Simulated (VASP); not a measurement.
# MgAu: the relaxed cell at several levels, part 2 of 2

How close do the usual functionals, with and without dispersion, come to the cell of MgAu? The start is a cell from a database of measured crystal structures.

VASP 6.6.1, plane waves and PAW; the level of theory is named at each step.

Still holding for the runs below: This run has no spin polarisation. Its electron count is odd, so without a moment it is a metal by construction. The k-mesh is coarse for a metal.

So far. Step 2 (Relaxation with PBEsol): It ends with forces that vanish by symmetry and a pressure of 0.03 GPa. The volume lies -0.9 % from that of the database's start, which holds the thermal and zero-point expansion of its experiment. The conventional cell has a = 3.260 Å. Step 3 (Relaxation with LDA): It ends at 16.81 Å³/atom, -3.9 % from the start, with 0.02 GPa left. The conventional cell has a = 3.227 Å.

### Step 4. Relaxation with PBE

This step: PBE; plane waves and PAW (Mg, Au) (VASP 6.6.1).

PBE, the usual starting point, adds the gradient of the density.

Contents of INCAR:

```
SYSTEM = MgAu
PREC = Accurate
ENCUT = 520
EDIFF = 1E-06
NELM = 100
ISMEAR = -1
SIGMA = 0.05
LREAL = .FALSE.
ALGO = Normal
GGA = PE
NBANDS = 12
LASPH = .TRUE.
LORBIT = 11
LWAVE = .FALSE.
LCHARG = .FALSE.
KPAR = 2
IBRION = 2
NSW = 60
ISIF = 3
EDIFFG = -0.01
```

Contents of POSCAR:

```
MgAu
1.0
    3.2700000000      0.0000000000      0.0000000000
    0.0000000000      3.2700000000      0.0000000000
    0.0000000000      0.0000000000      3.2700000000
Mg Au
1 1
Direct
    0.5000000000      0.5000000000      0.5000000000
    0.0000000000      0.0000000000      0.0000000000
```

Contents of KPOINTS:

```
Automatic mesh
0
Gamma
6 6 6
0 0 0
```

Potentials, in the order of the species: Mg and Au (PBE family, release 64).

Run with:

```sh
$ mpirun -np 2 vasp_std
```

Output:

```text
[banner, memory and clock lines left out]
running    2 mpi-ranks, on    1 nodes
[...]
LDA part: xc-table for (Slater+PW92), standard interpolation
 POSCAR, INCAR and KPOINTS ok, starting setup
[...]
entering main loop
       N       E                     dE             d eps       ncg     rms          rms(c)
DAV:   1     0.553014347299E+02    0.55301E+02   -0.57603E+03   496   0.898E+02
DAV:   2    -0.550432436545E+01   -0.60806E+02   -0.57206E+02   524   0.185E+02
DAV:   3    -0.646574818807E+01   -0.96142E+00   -0.95903E+00   580   0.229E+01
DAV:   4    -0.646928311803E+01   -0.35349E-02   -0.35347E-02   548   0.168E+00
[...]
DAV:   9    -0.591307552884E+01    0.68787E-05   -0.17153E-04   556   0.107E-01    0.462E-02
DAV:  10    -0.591307864653E+01   -0.31177E-05   -0.77724E-06   536   0.289E-02    0.397E-03
DAV:  11    -0.591307851385E+01    0.13268E-06   -0.73661E-08   328   0.237E-03
   1 F= -.59130785E+01 E0= -.59104121E+01  d E =-.591308E+01
[...]
DAV:   6    -0.592161551923E+01   -0.74748E-05   -0.22714E-05   496   0.364E-02    0.801E-03
DAV:   7    -0.592161559736E+01   -0.78132E-07   -0.10630E-06   300   0.779E-03
   2 F= -.59216156E+01 E0= -.59188264E+01  d E =-.853708E-02
 trial-energy change:   -0.008537  1 .order   -0.009123   -0.029123    0.010876
 step:   0.7100(harm=  0.7281)  dis= 0.00000  next Energy=    -5.923207 (dE=-0.101E-01)
[...]
N       E                     dE             d eps       ncg     rms          rms(c)
DAV:   1    -0.595274640347E+01   -0.31131E-01   -0.45016E-01   500   0.642E+00    0.109E+00
DAV:   2    -0.592350459557E+01    0.29242E-01   -0.13311E-01   488   0.316E+00    0.324E-01
DAV:   3    -0.592327990851E+01    0.22469E-03   -0.78446E-04   492   0.256E-01    0.190E-01
DAV:   4    -0.592318951926E+01    0.90389E-04   -0.29464E-04   508   0.826E-02    0.157E-02
DAV:   5    -0.592319118960E+01   -0.16703E-05   -0.74716E-06   528   0.203E-02    0.119E-02
DAV:   6    -0.592319265536E+01   -0.14658E-05   -0.85205E-07   280   0.761E-03    0.651E-04
DAV:   7    -0.592319268562E+01   -0.30257E-07   -0.94363E-08   240   0.246E-03
   3 F= -.59231927E+01 E0= -.59204709E+01  d E =-.101142E-01
[...]
reached required accuracy - stopping structural energy minimisation
```

The job ended after 11 s (2 MPI ranks of Intel Xeon Platinum 8488C (Sapphire Rapids), shared host; peak memory 0.26 GiB).

Parts of OUTCAR (step 4):

```text
  Total        0.0010839      0.0010839      0.0010839     -0.0000000      0.0000000     -0.0000000
  in kB        0.0480810      0.0480810      0.0480810     -0.0000000      0.0000000     -0.0000000
  external PRESSURE =       0.0480810 kB  Pullay stress =       0.0000000 kB

 POSITION                                       TOTAL-FORCE (eV/Angst)
 -----------------------------------------------------------------------------------
      1.65276      1.65276      1.65276         0.000000     -0.000000      0.000000
      0.00000      0.00000      0.00000        -0.000000      0.000000      0.000000
 -----------------------------------------------------------------------------------
    total drift:                                0.000000      0.000000      0.000000

  FREE ENERGIE OF THE ION-ELECTRON SYSTEM (eV)
  ---------------------------------------------------
  free  energy   TOTEN  =        -5.9231926856 eV

  energy  without entropy=       -5.9177491152  energy(sigma->0) =       -5.92047090

[... 2 parts as in an earlier step ...]

[... 2 further parts left out ...]
[key lines of the parts left out:]
E-fermi :   6.5035
```

Relaxation path:

```
step  energy less that of the first step (eV)  largest force (eV/Å)  pressure (GPa)  volume (Å³)
   1                                   0.0000                0.0000            2.91        34.97
   2                                  -0.0085                0.0000           -1.04        36.60
   3                                  -0.0101                0.0000            0.00        36.12
```

```
conventional cell, symmetrised  before  after  change
                         a (Å)   3.270  3.306  +1.1 %
                         b (Å)   3.270  3.306  +1.1 %
                         c (Å)   3.270  3.306  +1.1 %
              volume (Å³/atom)   17.48  18.06  +3.3 %
```

The relaxed structure:

```
Mg Au
1.0
     3.30553    0.00000    0.00000
     0.00000    3.30553    0.00000
     0.00000    0.00000    3.30553
Mg Au
1 1
Direct
  0.50000 0.50000 0.50000
  0.00000 0.00000 0.00000
```

It ends at 18.06 Å³/atom, +3.3 % from the start, with 0.00 GPa left. The conventional cell has a = 3.306 Å.

### Step 5. Relaxation with r2SCAN

This step: r2SCAN; plane waves and PAW (Mg, Au) (VASP 6.6.1).

r2SCAN adds the kinetic-energy density, costs more than a GGA and is run with LASPH.

Edit INCAR of step 4 so:

```diff
@@ -9,5 +9,5 @@
 ALGO = Normal
-GGA = PE
+METAGGA = R2SCAN
+LASPH = .TRUE.
 NBANDS = 12
-LASPH = .TRUE.
 LORBIT = 11
```

POSCAR is that of step 4.

KPOINTS is that of step 4.

Run with:

```sh
$ mpirun -np 2 vasp_std
```

Output:

```text
[banner, memory and clock lines left out]
running    2 mpi-ranks, on    1 nodes
[...]
[... a notice as in an earlier step ...]

 LDA part: xc-table for (None), standard interpolation
 POSCAR, INCAR and KPOINTS ok, starting setup
[...]
entering main loop
       N       E                     dE             d eps       ncg     rms          rms(c)
DAV:   1     0.393031026563E+01    0.39303E+01   -0.59436E+03   496   0.929E+02
DAV:   2    -0.593469754481E+02   -0.63277E+02   -0.59602E+02   524   0.191E+02
DAV:   3    -0.603495353612E+02   -0.10026E+01   -0.99994E+00   584   0.239E+01
DAV:   4    -0.603542563351E+02   -0.47210E-02   -0.47206E-02   544   0.195E+00
[...]
DAV:  10    -0.559507235948E+02   -0.73120E-04   -0.14344E-04   528   0.112E-01    0.499E-02
DAV:  11    -0.559506960590E+02    0.27536E-04   -0.12197E-04   552   0.937E-02    0.397E-03
DAV:  12    -0.559506964589E+02   -0.39993E-06   -0.16908E-06   512   0.123E-02
   1 F= -.55950696E+02 E0= -.55947773E+02  d E =-.559507E+02
[...]
reached required accuracy - stopping structural energy minimisation
```

Wall time 13 s (2 MPI ranks); peak memory 0.27 GiB; 16 s of CPU time.

From OUTCAR (step 5):

```text
  Total        0.0149330      0.0149330      0.0149330      0.0000000      0.0000000      0.0000000
  in kB        0.6842509      0.6842509      0.6842509      0.0000000      0.0000000      0.0000000
  external PRESSURE =       0.6842509 kB  Pullay stress =       0.0000000 kB

 POSITION                                       TOTAL-FORCE (eV/Angst)
 -----------------------------------------------------------------------------------
      1.63500      1.63500      1.63500         0.000000      0.000000      0.000000
      0.00000      0.00000      0.00000         0.000000      0.000000      0.000000
 -----------------------------------------------------------------------------------
    total drift:                                0.000000      0.000000      0.000000

  FREE ENERGIE OF THE ION-ELECTRON SYSTEM (eV)
  ---------------------------------------------------
  free  energy   TOTEN  =       -55.9506964589 eV

  energy  without entropy=      -55.9448490286  energy(sigma->0) =      -55.94777274

[... 2 parts as in an earlier step ...]

[... 2 further parts left out ...]
[key lines of the parts left out:]
E-fermi :   6.7519
```

Little changed from the start: no atom moved by 0.005 Å and no cell edge by 0.1 %.

It ends at 17.48 Å³/atom, under 0.05 % from the start, with 0.07 GPa left. The conventional cell has a = 3.270 Å.

### Step 6. Relaxation with PBEsol + D3(BJ)

This step: PBEsol with D3(BJ); plane waves and PAW (Mg, Au) (VASP 6.6.1).

A dispersion term adds the long-range attraction that semilocal functionals lack. D3 with Becke-Johnson damping keeps a finite attraction at short range.

Edit INCAR of step 5 so:

```diff
@@ -9,5 +9,6 @@
 ALGO = Normal
-METAGGA = R2SCAN
+GGA = PS
+IVDW = 12
+NBANDS = 12
 LASPH = .TRUE.
-NBANDS = 12
 LORBIT = 11
```

POSCAR is that of step 5.

KPOINTS is that of step 5.

Run with:

```sh
$ mpirun -np 2 vasp_std
```

Output:

```text
[banner, memory and clock lines left out]
running    2 mpi-ranks, on    1 nodes
[...]
[... a notice as in an earlier step ...]

 LDA part: xc-table for (Slater+PW92), standard interpolation
 POSCAR, INCAR and KPOINTS ok, starting setup
[...]
entering main loop
       N       E                     dE             d eps       ncg     rms          rms(c)
[... 10 cycles as in an earlier step ...]
   1 F= -.77498149E+01 E0= -.77470218E+01  d E =-.774981E+01
[...]
N       E                     dE             d eps       ncg     rms          rms(c)
DAV:   1    -0.798746484662E+01   -0.11678E+01   -0.18066E+01   496   0.407E+01    0.662E+00
DAV:   2    -0.677646363482E+01    0.12110E+01   -0.60083E+00   500   0.208E+01    0.142E+00
DAV:   3    -0.676487920227E+01    0.11584E-01   -0.47720E-02   496   0.213E+00    0.715E-01
DAV:   4    -0.676043934449E+01    0.44399E-02   -0.11827E-02   516   0.553E-01    0.105E-01
DAV:   5    -0.676057456991E+01   -0.13523E-03   -0.39337E-04   536   0.154E-01    0.687E-02
[...]
DAV:   7    -0.676064852564E+01   -0.15090E-05   -0.23299E-06   420   0.120E-02    0.176E-03
DAV:   8    -0.676064867564E+01   -0.15000E-06   -0.19948E-07   280   0.367E-03
   2 F= -.77741890E+01 E0= -.77702682E+01  d E =-.243742E-01
 trial-energy change:   -0.024374  1 .order   -0.021311   -0.094649    0.052028
 step:   0.6729(harm=  0.6453)  dis= 0.00000  next Energy=    -7.782592 (dE=-0.328E-01)
[...]
N       E                     dE             d eps       ncg     rms          rms(c)
DAV:   1    -0.692190082213E+01   -0.16125E+00   -0.19399E+00   500   0.136E+01    0.231E+00
DAV:   2    -0.679928063279E+01    0.12262E+00   -0.48427E-01   496   0.625E+00    0.764E-01
DAV:   3    -0.679807267936E+01    0.12080E-02   -0.38855E-03   492   0.537E-01    0.502E-01
DAV:   4    -0.679754235659E+01    0.53032E-03   -0.12144E-03   512   0.182E-01    0.335E-02
DAV:   5    -0.679754183521E+01    0.52138E-06   -0.41348E-05   520   0.528E-02    0.190E-02
DAV:   6    -0.679754328220E+01   -0.14470E-05   -0.59278E-06   508   0.185E-02    0.239E-03
DAV:   7    -0.679754326238E+01    0.19822E-07   -0.21119E-07   268   0.356E-03
   3 F= -.77828229E+01 E0= -.77794102E+01  d E =-.330081E-01
[...]
reached required accuracy - stopping structural energy minimisation
```

Elapsed: 10 s, on 2 MPI ranks; peak memory 0.29 GiB; 12 s of CPU time.

OUTCAR, selected parts (step 6):

```text
 Edisp (eV)   -1.01354

 Edisp (eV)   -0.98528

  Total       0.00181     0.00181     0.00181    -0.00000    -0.00000     0.00000
  in kB       0.08788     0.08788     0.08788    -0.00000    -0.00000     0.00000
  external pressure =        0.09 kB  Pullay stress =        0.00 kB

 POSITION                                       TOTAL-FORCE (eV/Angst)
 -----------------------------------------------------------------------------------
      1.60465      1.60465      1.60465         0.000000      0.000000     -0.000000
      0.00000      0.00000      0.00000        -0.000000     -0.000000      0.000000
 -----------------------------------------------------------------------------------
    total drift:                                0.000000      0.000000      0.000000

  FREE ENERGIE OF THE ION-ELECTRON SYSTEM (eV)
  ---------------------------------------------------
  free  energy   TOTEN  =        -7.7828229484 eV

  energy  without entropy=       -7.7759973684  energy(sigma->0) =       -7.77941016

[... 2 parts as in an earlier step ...]

[... 2 further parts left out ...]
[key lines of the parts left out:]
E-fermi :   7.2876
```

Dispersion corrections of this kind ignore metallic screening and tend to overbind metals.

It ends at 16.53 Å³/atom, -5.5 % from the start, with 0.01 GPa left. The conventional cell has a = 3.209 Å. Against plain PBEsol, the dispersion term moves a by -1.5 %.

### Step 7. The cells as a table

This step: relaxed cells at several levels; plane waves and PAW (VASP 6.6.1).

Derived from the runs above.

Lengths are those of the conventional cell; cost is the wall time of each run, as given at its step, times its ranks, without the set-up around it. Results by level, by row:

```
          level  volume (Å³/atom)  change from the start (%)  a (Å)  cost (core minutes)
         PBEsol             17.32                       -0.9   3.26                0.333
            LDA             16.81                       -3.9  3.227                0.313
            PBE             18.06                        3.3  3.306                 0.36
         r2SCAN             17.48                          0   3.27                0.447
PBEsol + D3(BJ)             16.53                       -5.5  3.209                0.347
```

### Step 8. Results

| Property | Result |
| --- | --- |
| volume, PBEsol | 17.32 Å³/atom |
| volume, LDA | 16.81 Å³/atom |
| volume, PBE | 18.06 Å³/atom |
| volume, r2SCAN | 17.48 Å³/atom |
| volume, PBEsol + D3(BJ) | 16.53 Å³/atom |

**Reading.** For MgAu the levels give volumes between 16.53 Å³/atom (PBEsol + D3(BJ)) and 18.06 Å³/atom (PBE), a spread of 9.3 %, while the cost of the finished runs spans a factor of 1.4. Against the volume of the start, a cell from experiment, r2SCAN comes nearest (under 0.05 %) and PBEsol + D3(BJ) lies farthest (-5.5 %); thermal expansion is in that cell alone. Within 2 % of it: PBEsol and r2SCAN. The costs hold the number of ionic steps as well as the price of the functional. Adding D3(BJ) to PBEsol changes the volume by -4.6 % (a by -1.5 %). Pairwise corrections of the D and TS kind ignore the screening in a metal, so they may overbind here. Within 0.02 Å all end in space group Pm-3m; the runs can't lower the symmetry of the start. The k-sampling is coarse for a metal, so the Fermi level, pressures and the shape of the cell carry errors. Spin-orbit coupling is left out. Each is a single relaxation on the plane waves of the start cell, so larger changes of volume carry a basis-set error that was not tested here. Zero-point and thermal expansion are not included.

[Lines on the potential files, build, host, timing and source positions are cut from VASP's logs without a mark.]

[Logs are printed without paths, hosts, clocks, repeated set-up lines and the standing remarks that a program may print on its own settings, such as how far it seeks lower states.]

[Hosts, paths, dates, database ids (printed as entryN), source tags and the programs' standing remarks are cut or masked in the printed files.]

[A measured line is paired with the nearest computed mode of its activity, which favours agreement.]

[In band tables of VASP the shares of atoms and orbitals are scaled to a sum of 1 inside the atoms' spheres.]
